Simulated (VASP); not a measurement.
A VASP 6.6.1 single-point calculation on LaAs

INCAR

```
LREAL = .FALSE.
NELM = 120
SIGMA = 0.02
ISYM = 1
LWAVE = .FALSE.
LASPH = .TRUE.
LCHARG = .FALSE.
IBRION = -1
NSW = 0
ISIF = 2
ENCUT = 520
NBANDS = 15
ISMEAR = -1
EDIFF = 1E-7
PREC = Accurate
GGA = PE
```

KPOINTS

```
KPOINTS created by Atomic Simulation Environment
0
Gamma
8 8 8
0 0 0
```

POSCAR

```
La As
 1.0000000000000000
     0.0000000000000000    3.1020285085000001    3.0734898462000002
     3.1020285085000001    0.0000000000000000    3.0734898462000002
     3.1020285085000001    3.1020285085000001    0.0000000000000000
 La  As
   1   1
Cartesian
  3.1020285084999997  3.1020285084999997  3.0734898462000002
  0.0000000000000000  0.0000000000000000  0.0000000000000000
```

The recommended PBE PAW datasets give the neutral cell 16 valence electrons.

Command

```
mpirun -np 1 vasp_std
```

OSZICAR

```
N       E                     dE             d eps       ncg     rms          rms(c)
DAV:   1     0.127721927885E+03    0.12772E+03   -0.61021E+03  1778   0.137E+03
DAV:   2     0.142807222667E+00   -0.12758E+03   -0.11778E+03  2200   0.203E+02
DAV:   3    -0.120634639326E+02   -0.12206E+02   -0.11761E+02  2617   0.961E+01
DAV:   4    -0.128768396930E+02   -0.81338E+00   -0.81194E+00  3205   0.169E+01
DAV:   5    -0.128952436469E+02   -0.18404E-01   -0.18400E-01  2232   0.240E+00    0.332E+00
DAV:   6    -0.126909517953E+02    0.20429E+00   -0.73783E-01  3029   0.389E+00    0.199E+00
DAV:   7    -0.126911218676E+02   -0.17007E-03   -0.88179E-02  2731   0.192E+00    0.937E-01
DAV:   8    -0.127004236313E+02   -0.93018E-02   -0.27947E-02  3033   0.160E+00    0.213E-01
DAV:   9    -0.127003935081E+02    0.30123E-04   -0.30151E-03  3073   0.616E-01    0.109E-01
DAV:  10    -0.127003490464E+02    0.44462E-04   -0.11645E-04  2964   0.906E-02    0.569E-02
DAV:  11    -0.127003348110E+02    0.14235E-04   -0.72120E-05  3025   0.413E-02    0.717E-03
DAV:  12    -0.127003338348E+02    0.97621E-06   -0.88923E-06  3360   0.244E-02    0.203E-03
DAV:  13    -0.127003338164E+02    0.18369E-07   -0.59223E-07  2387   0.487E-03
   1 F= -.12700334E+02 E0= -.12700285E+02  d E =-.968792E-04
```

Standard output (part)

```
POSCAR found type information on POSCAR LaAs
 POSCAR found :  2 types and       2 ions
 LDA part: xc-table for (Slater+PW92), standard interpolation
 POSCAR, INCAR and KPOINTS ok, starting setup
 WAVECAR not read
 entering main loop
```

From OUTCAR

```
k-points           NKPTS =     59   k-points in BZ     NKDIM =     59   number of bands    NBANDS=     15

   NELECT =      16.0000    total number of electrons

   dimension x,y,z NGX =    32 NGY =   32 NGZ =   36
   dimension x,y,z NGXF=    64 NGYF=   64 NGZF=   72

  energy-cutoff  :      520.00
  volume of cell :       59.15
      direct lattice vectors                 reciprocal lattice vectors
     0.000000000  3.102028509  3.073489846    -0.161184850  0.161184850  0.162681520
     3.102028509  0.000000000  3.073489846     0.161184850 -0.161184850  0.162681520
     3.102028509  3.102028509  0.000000000     0.161184850  0.161184850 -0.162681520

 k-points in reciprocal lattice and weights: KPOINTS created by Atomic Simulation Env
   0.00000000  0.00000000  0.00000000       0.002
   0.12500000 -0.00000000  0.00000000       0.016
   0.25000000 -0.00000000  0.00000000       0.016
   0.37500000 -0.00000000  0.00000000       0.016
   0.50000000 -0.00000000  0.00000000       0.008
   0.12500000  0.12500000  0.00000000       0.004
   0.25000000  0.12500000  0.00000000       0.016
   0.37500000  0.12500000  0.00000000       0.016
   ...

 E-fermi :   5.8505

 k-point     1 :       0.0000    0.0000    0.0000
  band No.  band energies     occupation
      1     -26.2625      2.00000
      2      -9.8215      2.00000
      3      -9.8196      2.00000
      4      -9.8196      2.00000
      5      -3.9677      2.00000
      6       5.9547      0.01089
      7       5.9547      0.01089
      8       5.9838      0.00255
      9       7.4920      0.00000
     10       7.4920      0.00000
     11       7.5612      0.00000
     12       8.2102      0.00000
     13       8.3391      0.00000
     14       8.3856      0.00000
     15       8.6918      0.00000

 k-point     2 :       0.1250   -0.0000    0.0000
  band No.  band energies     occupation
      1     -26.2575      2.00000
      2      -9.9113      2.00000
      3      -9.8251      2.00000
      4      -9.8250      2.00000
      5      -3.7908      2.00000
      6       5.2169      2.00000
      7       5.5219      2.00000
      8       5.5407      2.00000
      9       7.5046      0.00000
     10       7.6842      0.00000
     11       7.7223      0.00000
     12       8.3891      0.00000
     13       8.4717      0.00000
     14       8.4979      0.00000
     15       8.6940      0.00000

 k-point     3 :       0.2500   -0.0000    0.0000
  band No.  band energies     occupation
      1     -26.2453      2.00000
      2     -10.1163      2.00000
      3      -9.8380      2.00000
      4      -9.8354      2.00000
      5      -3.3592      2.00000
      6       4.0145      2.00000
      7       4.8373      2.00000
      8       4.8486      2.00000
      9       7.6060      0.00000
     10       8.0622      0.00000
     11       8.0808      0.00000
     12       8.5479      0.00000
     13       8.5597      0.00000
     14       8.5667      0.00000
     15       8.6982      0.00000

 ...

  Total       -0.0389110     -0.0389110      0.4112905      0.0000000      0.0000000      0.0000000
  in kB       -1.0539740     -1.0539740     11.1405327      0.0000000      0.0000000      0.0000000
  external PRESSURE =       3.0108616 kB  Pullay stress =       0.0000000 kB

 POSITION                                       TOTAL-FORCE (eV/Angst)
 -----------------------------------------------------------------------------------
      3.10203      3.10203      3.07349         0.000000     -0.000000      0.000000
      0.00000      0.00000      0.00000        -0.000000      0.000000      0.000000
 -----------------------------------------------------------------------------------
    total drift:                                0.000000     -0.000000      0.000000

  FREE ENERGIE OF THE ION-ELECTRON SYSTEM (eV)
  ---------------------------------------------------
  free  energy   TOTEN  =       -12.7003338164 eV

  energy  without entropy=      -12.7002369373  energy(sigma->0) =      -12.70028538
```

It converged. Results: gap between bands v and c on the k mesh -0.22 eV (bands overlap: a metal); least direct gap on the k mesh 0.08 eV; pressure 0.3 GPa. Band v is the last that the valence electrons fill when counted band by band, and c is the next.

On sound settings PBE gives a gap of -0.22 eV on its mesh and a pressure of 0.3 GPa for the intended cell.

The run took about 42 s on one core of a shared host (Intel Xeon Platinum 8488C) and held 0.22 GiB at most.
